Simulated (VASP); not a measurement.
# TiPd (P4/mmm) in VASP: a series of runs

Runs on TiPd. Level: r2SCAN+D3(BJ). Tasks: single point.

Everything below comes from runs of VASP 6.6.1. Logs are shortened: lines on timing, memory, paths and dates and some standing lists are left out, and cuts for length are marked.

## (1) The cell of the first run

The structure is tetragonal, space group P4/mmm (No. 123). Conventional cell: a = 2.838 Å, b = 2.838 Å, c = 3.898 Å, α = 90.00°, β = 90.00°, γ = 90.00°. Ti (site symmetry 4/mmm) has 8 Pd at 2.80 Å and 4 Ti at 2.84 Å within 3.7 Å. Within 3.7 Å of Pd (site symmetry 4/mmm) lie 8 Ti at 2.80 Å and 4 Pd at 2.84 Å.

## (2) Single point, r2SCAN+D3(BJ)

File POSCAR:

```
TiPd
1.0
    2.8379721531      0.0000000000      0.0000000000
    0.0000000000      2.8379721531      0.0000000000
    0.0000000000      0.0000000000      3.8977141537
Ti Pd
1 1
Direct
    0.0000000000      0.0000000000      0.0000000000
    0.5000000000      0.5000000000      0.5000000000
```

File INCAR.step1:

```
PREC = Accurate
ENCUT = 520
ISMEAR = 1
SIGMA = 0.01
LREAL = F
LASPH = T
NELM = 100
NBANDS = 18
GGA = PE
ALGO = Normal
EDIFF = 1E-4
LWAVE = T
LCHARG = F
```

File INCAR.step2:

```
PREC = Accurate
ENCUT = 520
EDIFF = 1E-6
ISMEAR = 1
SIGMA = 0.01
LREAL = F
LASPH = T
NELM = 100
ALGO = Normal
ISIF = 2
LWAVE = F
LCHARG = F
METAGGA = R2SCAN
LMIXTAU = T
IVDW = 12
VDW_S6 = 1.0
VDW_S8 = 0.78981345
VDW_A1 = 0.49484001
VDW_A2 = 5.73083694
NBANDS = 18
ISTART = 1
```

File KPOINTS:

```
Automatic mesh
0
Gamma
  8 8 6
```

Potentials or basis: VASP PAW PBE potentials, release 64 (Ti_sv, Pd).

On the command line:

```
> cat potpaw_PBE.64/Ti_sv/POTCAR potpaw_PBE.64/Pd/POTCAR > POTCAR
> cp INCAR.step1 INCAR
> mpirun -np 1 vasp_std > vasp.out
> cp INCAR.step2 INCAR
> mpirun -np 1 vasp_std > vasp.out
```

OUTCAR:

```text
PREC = Accurate
   ENCUT = 520
   EDIFF = 1E-6
   ISMEAR = 1
   LREAL = F
   LASPH = T
   NELM = 100
   ISIF = 2
   METAGGA = R2SCAN
   IVDW = 12
   ISTART = 1
 IVDW          = 12

 ion  position               nearest neighbor table
   1  0.000  0.000  0.000-   2 2.80   2 2.80   2 2.80   2 2.80   2 2.80   2 2.80   2 2.80   2 2.80

   2  0.500  0.500  0.500-   1 2.80   1 2.80   1 2.80   1 2.80   1 2.80   1 2.80   1 2.80   1 2.80

  LATTYP: Found a simple tetragonal cell.
 ALAT       =     2.8379721531
 C/A-ratio  =     1.3734152217

  Lattice vectors:

 A1 = (   2.8379721531,   0.0000000000,   0.0000000000)
 A2 = (   0.0000000000,   2.8379721531,   0.0000000000)
 A3 = (   0.0000000000,   0.0000000000,   3.8977141537)

Analysis of symmetry for initial positions (statically):
=====================================================================
 Subroutine PRICEL returns:
 Original cell was already a primitive cell.

 Routine SETGRP: Setting up the symmetry group for a
 simple tetragonal supercell.

 Subroutine GETGRP returns: Found 16 space group operations
 (whereof 16 operations were pure point group operations)
 out of a pool of 16 trial point group operations.

The static configuration has the point symmetry D_4h.

Analysis of symmetry for dynamics (positions and initial velocities):
=====================================================================
 Subroutine PRICEL returns:
 Original cell was already a primitive cell.

 Routine SETGRP: Setting up the symmetry group for a
 simple tetragonal supercell.

 Subroutine GETGRP returns: Found 16 space group operations
 (whereof 16 operations were pure point group operations)
 out of a pool of 16 trial point group operations.

The dynamic configuration has the point symmetry D_4h.

 Subroutine INISYM returns: Found 16 space group operations
 (whereof 16 operations are pure point group operations),
 and found     1 'primitive' translations

----------------------------------------------------------------------------------------

                                     Primitive cell

  volume of cell :      31.3925

  direct lattice vectors                    reciprocal lattice vectors
     2.837972153  0.000000000  0.000000000     0.352364275  0.000000000  0.000000000
[... 81 lines left out ...]
   LNONCOLLINEAR =      F non collinear calculations
   LSORBIT =      F    spin-orbit coupling
   LASPH  =      T    aspherical Exc in radial PAW
   ENCUT  =  520.0 eV  38.22 Ry    6.18 a.u.   5.28  5.28  7.25*2*pi/ulx,y,z
   NELM   =    100;   NELMIN=  2; NELMDL=  0     # of ELM steps
   EDIFF  = 0.1E-05   stopping-criterion for ELM
   LREAL  =      F    real-space projection
   EDIFFG = 0.1E-04   stopping-criterion for IOM
   NSW    =      0    number of steps for IOM
   IBRION =     -1    ionic relax: 0-MD 1-quasi-New 2-CG
   NFREE  =      0    steps in history (QN), initial steepest desc. (CG)
   ISIF   =      2    stress and relaxation
   ISYM   =      2    0-nonsym 1-usesym 2-fastsym
   POTIM  = 0.5000    time-step for ionic-motion
   TEBEG  =    0.0;   TEEND  =   0.0 temperature during run
   PSTRESS=    0.0 pullay stress
   NELECT =      22.0000    total number of electrons
   NUPDOWN=      -1.0000    fix difference up-down
   EMIN   =  10.00;   EMAX   =-10.00  energy-range for DOS
   EFERMI =   0.00;   METHOD = LEGACY
   ISMEAR =     1;   SIGMA  =   0.01  broadening in eV -4-tet -1-fermi 0-gaus
   EFERMI_NEDOS =   21; number of points for ismear=-14 and -15
   IALGO  =     38    algorithm
   IMIX   =      4    mixing-type and parameters
     AMIX     =   0.40;   BMIX     =  1.00
     AMIX_MAG =   1.60;   BMIX_MAG =  1.00
  volume/ion in A,a.u.               =      15.70       105.92
  Fermi-wavevector in a.u.,A,eV,Ry     =   1.454143  2.747931 28.769934  2.114530
  Thomas-Fermi vector in A             =   2.571327
   LORBIT       =      0    0 simple, 1 ext, 2 COOP (PROOUT), +10 PAW based schemes
   METAGGA = R2SCAN    functional components
   LHFCALC =     F    Hartree Fock is set to
   AEXX    =    0.0000 exact exchange contribution
   IVDW    =    12    specifies the selected vdW correction
   LEPSILON=     F    determine dielectric tensor
   LRPA    =     F    only Hartree local field effects (RPA)
 non-spin polarized calculation
 Methfessel and Paxton  Order N= 1 SIGMA  =   0.01
  energy-cutoff  :      520.00
  volume of cell :       31.39
 maximum number of plane-waves:       872
 NGX is ok and might be reduce to    24
   NGX = 11   NGY = 11   NGZ = 15

 number of electron      21.9999996 magnetization

 Free energy of the ion-electron system (eV)
  ---------------------------------------------------
  ext. energy  EPLUGINS =         0.00000000
  ---------------------------------------------------
  free energy    TOTEN  =       -36.94669118 eV

  energy without entropy =      -36.94671488  energy(sigma->0) =      -36.94669908

 E-fermi :   9.7378     XC(G=0): -13.4409

 val. band max:        9.7326355596   @ k =   0.5000   0.1250   0.5000
 cond. band min:       9.7430719418   @ k =   0.5000   0.0000   0.5000
 fundamental gap:      0.0104363822
 Fermi energy:         9.7378163671

 k-point     1 :       0.0000    0.0000    0.0000
  band No.  band energies     occupation
      1     -49.8253      2.00000
      2     -25.0776      2.00000
      3     -24.7539      2.00000
      4     -24.7539      2.00000
      5       2.1489      2.00000
      6       4.2429      2.00000
[... 481 lines left out ...]
      5       4.9174      2.00000
      6       5.1878      2.00000
[... 10 lines left out ...]
     17      19.2841      0.00000
     18      20.3583      0.00000

 [... further k-points ...]

------------------------ aborting loop because EDIFF is reached ----------------------------------------

 Edisp (eV)   -0.60938

 E8    (eV) :    -0.2225

  FORCE on cell =-STRESS in cart. coord.  units (eV):
  Direction    XX          YY          ZZ          XY          YZ          ZX
  --------------------------------------------------------------------------------------
  -------------------------------------------------------------------------------------
  Total      -1.17190    -1.17190    -1.62568     0.00000    -0.00000     0.00000
  in kB     -59.81002   -59.81002   -82.96989     0.00000    -0.00000     0.00000
  external pressure =      -67.53 kB  Pullay stress =        0.00 kB

 VOLUME and BASIS-vectors are now :
 -----------------------------------------------------------------------------
  energy-cutoff  :      520.00
  volume of cell :       31.39
      direct lattice vectors                 reciprocal lattice vectors
     2.837972153  0.000000000  0.000000000     0.352364275  0.000000000  0.000000000
     0.000000000  2.837972153  0.000000000     0.000000000  0.352364275  0.000000000
     0.000000000  0.000000000  3.897714154     0.000000000  0.000000000  0.256560630

 POSITION                                       TOTAL-FORCE (eV/Angst)
 -----------------------------------------------------------------------------------
      0.00000      0.00000      0.00000         0.000000      0.000000      0.000000
      1.41899      1.41899      1.94886         0.000000      0.000000      0.000000
 -----------------------------------------------------------------------------------
    total drift:                                0.000000      0.000000     -0.000000

  FREE ENERGIE OF THE ION-ELECTRON SYSTEM (eV)
  ---------------------------------------------------
  free  energy   TOTEN  =       -37.5560679474 eV

  energy  without entropy=      -37.5560916439  energy(sigma->0) =      -37.55607585
```

OSZICAR.step1:

```text
N       E                     dE             d eps       ncg     rms          rms(c)
DAV:   1     0.183058966080E+03    0.18306E+03   -0.11257E+04  2160   0.140E+03
DAV:   2    -0.606101529032E+01   -0.18912E+03   -0.18317E+03  2248   0.360E+02
DAV:   3    -0.156259978280E+02   -0.95650E+01   -0.94458E+01  2782   0.810E+01
DAV:   4    -0.158629395608E+02   -0.23694E+00   -0.23603E+00  2526   0.113E+01
DAV:   5    -0.158707064496E+02   -0.77669E-02   -0.77655E-02  2598   0.190E+00    0.106E+01
DAV:   6    -0.145847715877E+02    0.12859E+01   -0.97652E+00  2300   0.275E+01    0.673E+00
DAV:   7    -0.142848246883E+02    0.29995E+00   -0.54473E+00  2344   0.182E+01    0.373E+00
DAV:   8    -0.140913319448E+02    0.19349E+00   -0.74467E-01  2508   0.719E+00    0.114E+00
DAV:   9    -0.140941344978E+02   -0.28026E-02   -0.35662E-02  2438   0.177E+00    0.555E-01
DAV:  10    -0.140931677229E+02    0.96677E-03   -0.11316E-02  2522   0.920E-01    0.107E-01
DAV:  11    -0.140932286226E+02   -0.60900E-04   -0.54615E-04  2516   0.191E-01
   1 F= -.14093229E+02 E0= -.14093213E+02  d E =-.476354E-04
```

Run time: 67 s. Hardware: 1 thread of Intel Xeon 6975P-C, shared host; peak memory 0.19 GiB.

What came out:

```
Free energy                : -37.5561 eV
Pressure                   : -6.8 GPa
Band gap on the k mesh     : zero (band 11 reaches 11.97 eV, above the bottom of band 12 at 8.61 eV)
Dispersion energy per atom : -0.305 eV
```

Levels at points of the mesh, in eV from the Fermi level:
```csv
k point,band 9,band 10,band 11,band 12,band 13,band 14
"(0.00, 0.00, 0.00)",-3.04,-2.01,-0.51,0.68,2.69,2.69
"(0.50, 0.00, 0.00)",-2.77,-2.54,-0.87,-0.42,1.09,1.47
"(0.50, 0.50, 0.00)",-0.99,0.41,2.23,2.23,2.46,2.46
"(0.00, 0.00, 0.50)",-2.79,-2.79,-1.95,-1.13,1.19,1.71
"(0.50, 0.00, 0.50)",-2.99,-0.02,0.01,0.20,0.24,2.25
"(0.50, 0.50, 0.50)",-2.26,-1.11,-1.11,-0.98,2.18,3.76
```

Caveat: three body term missing; the PAW data sets were made with another functional, which shifts forces and pressure a little; pairwise dispersion overbinds metals, which lowers pressure and volume.

## (3) Single point, r2SCAN+D3(BJ)

This run uses another cell than the first one, of 16.08 Å³/atom, 1.024 times its volume.

File POSCAR:

```
TiPd
1.0
    2.8608600137      0.0000000000      0.0000000000
    0.0000000000      2.8608600137      0.0000000000
    0.0000000000      0.0000000000      3.9291486898
Ti Pd
1 1
Direct
    0.0000000000      0.0000000000      0.0000000000
    0.5000000000      0.5000000000      0.5000000000
```

File INCAR.step1:

```
SYSTEM = TiPd
PREC = Accurate
ENCUT = 520
ISMEAR = 1
SIGMA = 0.01
LREAL = .False.
LASPH = .True.
NELM = 80
NBANDS = 18
GGA = PE
ALGO = Normal
EDIFF = 1E-4
LWAVE = .True.
LCHARG = .False.
```

File INCAR.step2:

```
SYSTEM = TiPd
PREC = Accurate
ENCUT = 520
EDIFF = 1E-6
ISMEAR = 1
SIGMA = 0.01
LREAL = .False.
LASPH = .True.
NELM = 80
ALGO = Normal
ISIF = 2
LWAVE = .False.
LCHARG = .True.
METAGGA = R2SCAN
LMIXTAU = .True.
IVDW = 12
VDW_S6 = 1.0
VDW_S8 = 0.78981345
VDW_A1 = 0.49484001
VDW_A2 = 5.73083694
LELF = .True.
LVHAR = .True.
NBANDS = 18
ISTART = 1
```

File KPOINTS:

```
Automatic mesh
0
Gamma
  8 8 6
  0 0 0
```

Potentials or basis: VASP PAW PBE potentials, release 64 (Ti_sv, Pd).

On the command line:

```
> cat potpaw_PBE.64/Ti_sv/POTCAR potpaw_PBE.64/Pd/POTCAR > POTCAR
> cp INCAR.step1 INCAR
> mpirun -np 1 vasp_std > vasp.out
> cp INCAR.step2 INCAR
> mpirun -np 1 vasp_std > vasp.out
```

It took 75 s on 1 thread of Intel Xeon 6975P-C, shared host; peak memory 0.19 GiB.

Results (log left out):

* Free energy: -37.5161 eV
* Pressure: -10.1 GPa
* Band gap on the k mesh: zero (band 11 reaches 11.56 eV, above the bottom of band 12 at 8.33 eV)
* Dispersion energy per atom: -0.297 eV

Stress tensor (GPa, compression positive):
```
 -9.21   0.00   0.00
  0.00  -9.21   0.00
  0.00   0.00 -11.74
```

Levels at points of the mesh, in eV from the Fermi level:
| k point | band 7 | band 8 | band 9 | band 10 | band 11 | band 12 | band 13 | band 14 | band 15 | band 16 |
| --- | --- | --- | --- | --- | --- | --- | --- | --- | --- | --- |
| (0.00, 0.00, 0.00) | -5.13 | -2.97 | -2.97 | -1.97 | -0.50 | 0.65 | 2.59 | 2.59 | 2.97 | 2.98 |
| (0.50, 0.00, 0.00) | -4.11 | -2.97 | -2.73 | -2.49 | -0.84 | -0.39 | 1.01 | 1.43 | 2.10 | 4.51 |
| (0.50, 0.50, 0.00) | -4.85 | -4.81 | -0.99 | 0.38 | 2.15 | 2.15 | 2.39 | 2.39 | 2.54 | 3.63 |
| (0.00, 0.00, 0.50) | -4.43 | -2.77 | -2.73 | -2.73 | -1.92 | -1.09 | 1.16 | 1.66 | 1.66 | 2.87 |
| (0.50, 0.00, 0.50) | -3.23 | -3.23 | -2.92 | -0.03 | -0.02 | 0.20 | 0.21 | 2.18 | 2.59 | 2.78 |
| (0.50, 0.50, 0.50) | -4.31 | -2.50 | -2.18 | -1.07 | -1.07 | -0.99 | 2.11 | 3.63 | 8.36 | 8.36 |

Caveat: three body term missing; the PAW data sets were made with another functional, which shifts forces and pressure a little; pairwise dispersion overbinds metals, which lowers pressure and volume.

## (4) Single point, r2SCAN+D3(BJ)

This run uses another cell than the first one, of 16.46 Å³/atom, 1.049 times its volume.

File POSCAR:

```
TiPd
1.0
    2.8833873981      0.0000000000      0.0000000000
    0.0000000000      2.8833873981      0.0000000000
    0.0000000000      0.0000000000      3.9600881424
Ti Pd
1 1
Direct
    0.0000000000      0.0000000000      0.0000000000
    0.5000000000      0.5000000000      0.5000000000
```

File INCAR.step1:

```
SYSTEM = TiPd
PREC = Accurate
ENCUT = 520
ISMEAR = 1
SIGMA = 0.01
LREAL = .FALSE.
LASPH = .TRUE.
NELM = 100
NBANDS = 18
GGA = PE
ALGO = Normal
EDIFF = 1E-4
LWAVE = .TRUE.
LCHARG = .FALSE.
```

File INCAR.step2:

```
SYSTEM = TiPd
PREC = Accurate
ENCUT = 520
EDIFF = 1E-6
ISMEAR = 1
SIGMA = 0.01
LREAL = .FALSE.
LASPH = .TRUE.
NELM = 100
ALGO = Normal
ISIF = 2
LWAVE = .FALSE.
LCHARG = .FALSE.
METAGGA = R2SCAN
LMIXTAU = .TRUE.
IVDW = 12
VDW_S6 = 1.0
VDW_S8 = 0.78981345
VDW_A1 = 0.49484001
VDW_A2 = 5.73083694
NBANDS = 18
ISTART = 1
```

File KPOINTS:

```
regular mesh
0
G
  8 8 6
  0 0 0
```

On the command line:

```
> cat potpaw_PBE.64/Ti_sv/POTCAR potpaw_PBE.64/Pd/POTCAR > POTCAR
> cp INCAR.step1 INCAR
> mpirun -np 1 vasp_std > vasp.out
> cp INCAR.step2 INCAR
> mpirun -np 1 vasp_std > vasp.out
```

It took 83 s on 1 thread of Intel Xeon 6975P-C, shared host; peak memory 0.19 GiB.

It converged, with:

- Free energy: -37.4612 eV
- Pressure: -13.0 GPa
- Band gap on the k mesh: zero (band 11 reaches 11.18 eV, above the bottom of band 12 at 8.06 eV)
- Dispersion energy per atom: -0.290 eV

Stress tensor (GPa, compression positive):
```
-12.28   0.00   0.00
  0.00 -12.28   0.00
  0.00   0.00 -14.36
```

Levels at points of the mesh, in eV from the Fermi level:
| k point | band 8 | band 9 | band 10 | band 11 | band 12 | band 13 | band 14 | band 15 |
| --- | --- | --- | --- | --- | --- | --- | --- | --- |
| (0.00, 0.00, 0.00) | -2.90 | -2.90 | -1.94 | -0.48 | 0.63 | 2.51 | 2.51 | 2.90 |
| (0.50, 0.00, 0.00) | -2.90 | -2.68 | -2.44 | -0.80 | -0.36 | 0.94 | 1.41 | 2.05 |
| (0.50, 0.50, 0.00) | -4.67 | -1.00 | 0.35 | 2.08 | 2.08 | 2.34 | 2.34 | 2.46 |
| (0.00, 0.00, 0.50) | -2.72 | -2.67 | -2.67 | -1.89 | -1.04 | 1.14 | 1.62 | 1.62 |
| (0.50, 0.00, 0.50) | -3.15 | -2.85 | -0.04 | -0.02 | 0.18 | 0.21 | 2.13 | 2.51 |
| (0.50, 0.50, 0.50) | -2.44 | -2.09 | -1.03 | -1.03 | -1.00 | 2.06 | 3.53 | 8.15 |

Caveat: three body term missing; the PAW data sets were made with another functional, which shifts forces and pressure a little; pairwise dispersion overbinds metals, which lowers pressure and volume.

## (5) Single point, r2SCAN+D3(BJ)

This run uses another cell than the first one, of 16.84 Å³/atom, 1.073 times its volume.

File POSCAR:

```
TiPd
1.0
    2.9055681728      0.0000000000      0.0000000000
    0.0000000000      2.9055681728      0.0000000000
    0.0000000000      0.0000000000      3.9905515560
Ti Pd
1 1
Direct
    0.0000000000      0.0000000000      0.0000000000
    0.5000000000      0.5000000000      0.5000000000
```

File INCAR.step1:

```
  PREC = Accurate
  ENCUT = 520
  ISMEAR = 1
  SIGMA = 0.01
  LREAL = F
  LASPH = T
  NELM = 100
  NBANDS = 18
  GGA = PE
  ALGO = Normal
  EDIFF = 1E-4
  LWAVE = T
  LCHARG = F
```

File INCAR.step2:

```
  PREC = Accurate
  ENCUT = 520
  EDIFF = 1E-6
  ISMEAR = 1
  SIGMA = 0.01
  LREAL = F
  LASPH = T
  NELM = 100
  ALGO = Normal
  ISIF = 2
  LWAVE = F
  LCHARG = F
  METAGGA = R2SCAN
  LMIXTAU = T
  IVDW = 12
  VDW_S6 = 1.0
  VDW_S8 = 0.78981345
  VDW_A1 = 0.49484001
  VDW_A2 = 5.73083694
  NBANDS = 18
  ISTART = 1
```

File KPOINTS:

```
regular mesh
0
Gamma
  8 8 6
```

On the command line:

```
> cat potpaw_PBE.64/Ti_sv/POTCAR potpaw_PBE.64/Pd/POTCAR > POTCAR
> cp INCAR.step1 INCAR
> mpirun -np 1 vasp_std > vasp.out
> cp INCAR.step2 INCAR
> mpirun -np 1 vasp_std > vasp.out
```

It took 87 s on 1 thread of Intel Xeon 6975P-C, shared host; peak memory 0.19 GiB.

The run converged. Its results:

* Free energy: -37.3935 eV
* Pressure: -15.4 GPa
* Band gap on the k mesh: zero (band 11 reaches 10.80 eV, above the bottom of band 12 at 7.80 eV)
* Dispersion energy per atom: -0.284 eV

Stress tensor (GPa, compression positive):
```
-14.76   0.00   0.00
  0.00 -14.76   0.00
  0.00   0.00 -16.74
```

Levels at points of the mesh, in eV from the Fermi level:
| k point | band 9 | band 10 | band 11 | band 12 | band 13 | band 14 |
| --- | --- | --- | --- | --- | --- | --- |
| (0.00, 0.00, 0.00) | -2.82 | -1.91 | -0.46 | 0.61 | 2.43 | 2.43 |
| (0.50, 0.00, 0.00) | -2.62 | -2.38 | -0.77 | -0.32 | 0.89 | 1.38 |
| (0.50, 0.50, 0.00) | -0.99 | 0.33 | 2.00 | 2.00 | 2.30 | 2.30 |
| (0.00, 0.00, 0.50) | -2.61 | -2.61 | -1.85 | -1.00 | 1.12 | 1.57 |
| (0.50, 0.00, 0.50) | -2.77 | -0.06 | -0.02 | 0.17 | 0.23 | 2.07 |
| (0.50, 0.50, 0.50) | -2.01 | -0.99 | -0.99 | -0.99 | 2.01 | 3.42 |

Caveat: three body term missing; the PAW data sets were made with another functional, which shifts forces and pressure a little; pairwise dispersion overbinds metals, which lowers pressure and volume.

## (6) Overview

| cell | gap on the mesh (eV) | pressure (GPa) |
| --- | --- | --- |
| a = 2.838, b = 2.838, c = 3.898 Å, 2 atoms | none | -6.8 |
| a = 2.861, b = 2.861, c = 3.929 Å, 2 atoms | none | -10.1 |
| a = 2.883, b = 2.883, c = 3.960 Å, 2 atoms | none | -13.0 |
| a = 2.906, b = 2.906, c = 3.991 Å, 2 atoms | none | -15.4 |

Alike in all rows: task single point; level r2SCAN+D3(BJ); potentials or basis VASP PAW PBE potentials, release 64 (Ti_sv, Pd); no spin polarisation; k mesh 8 × 8 × 6; cutoff (eV) 520; smearing methfessel-paxton 0.01 eV.

Caveats: three body term missing; the PAW data sets were made with another functional, which shifts forces and pressure a little; pairwise dispersion overbinds metals, which lowers pressure and volume.

Total energies depend on the potentials used, so only differences within one code and one set of settings carry meaning.
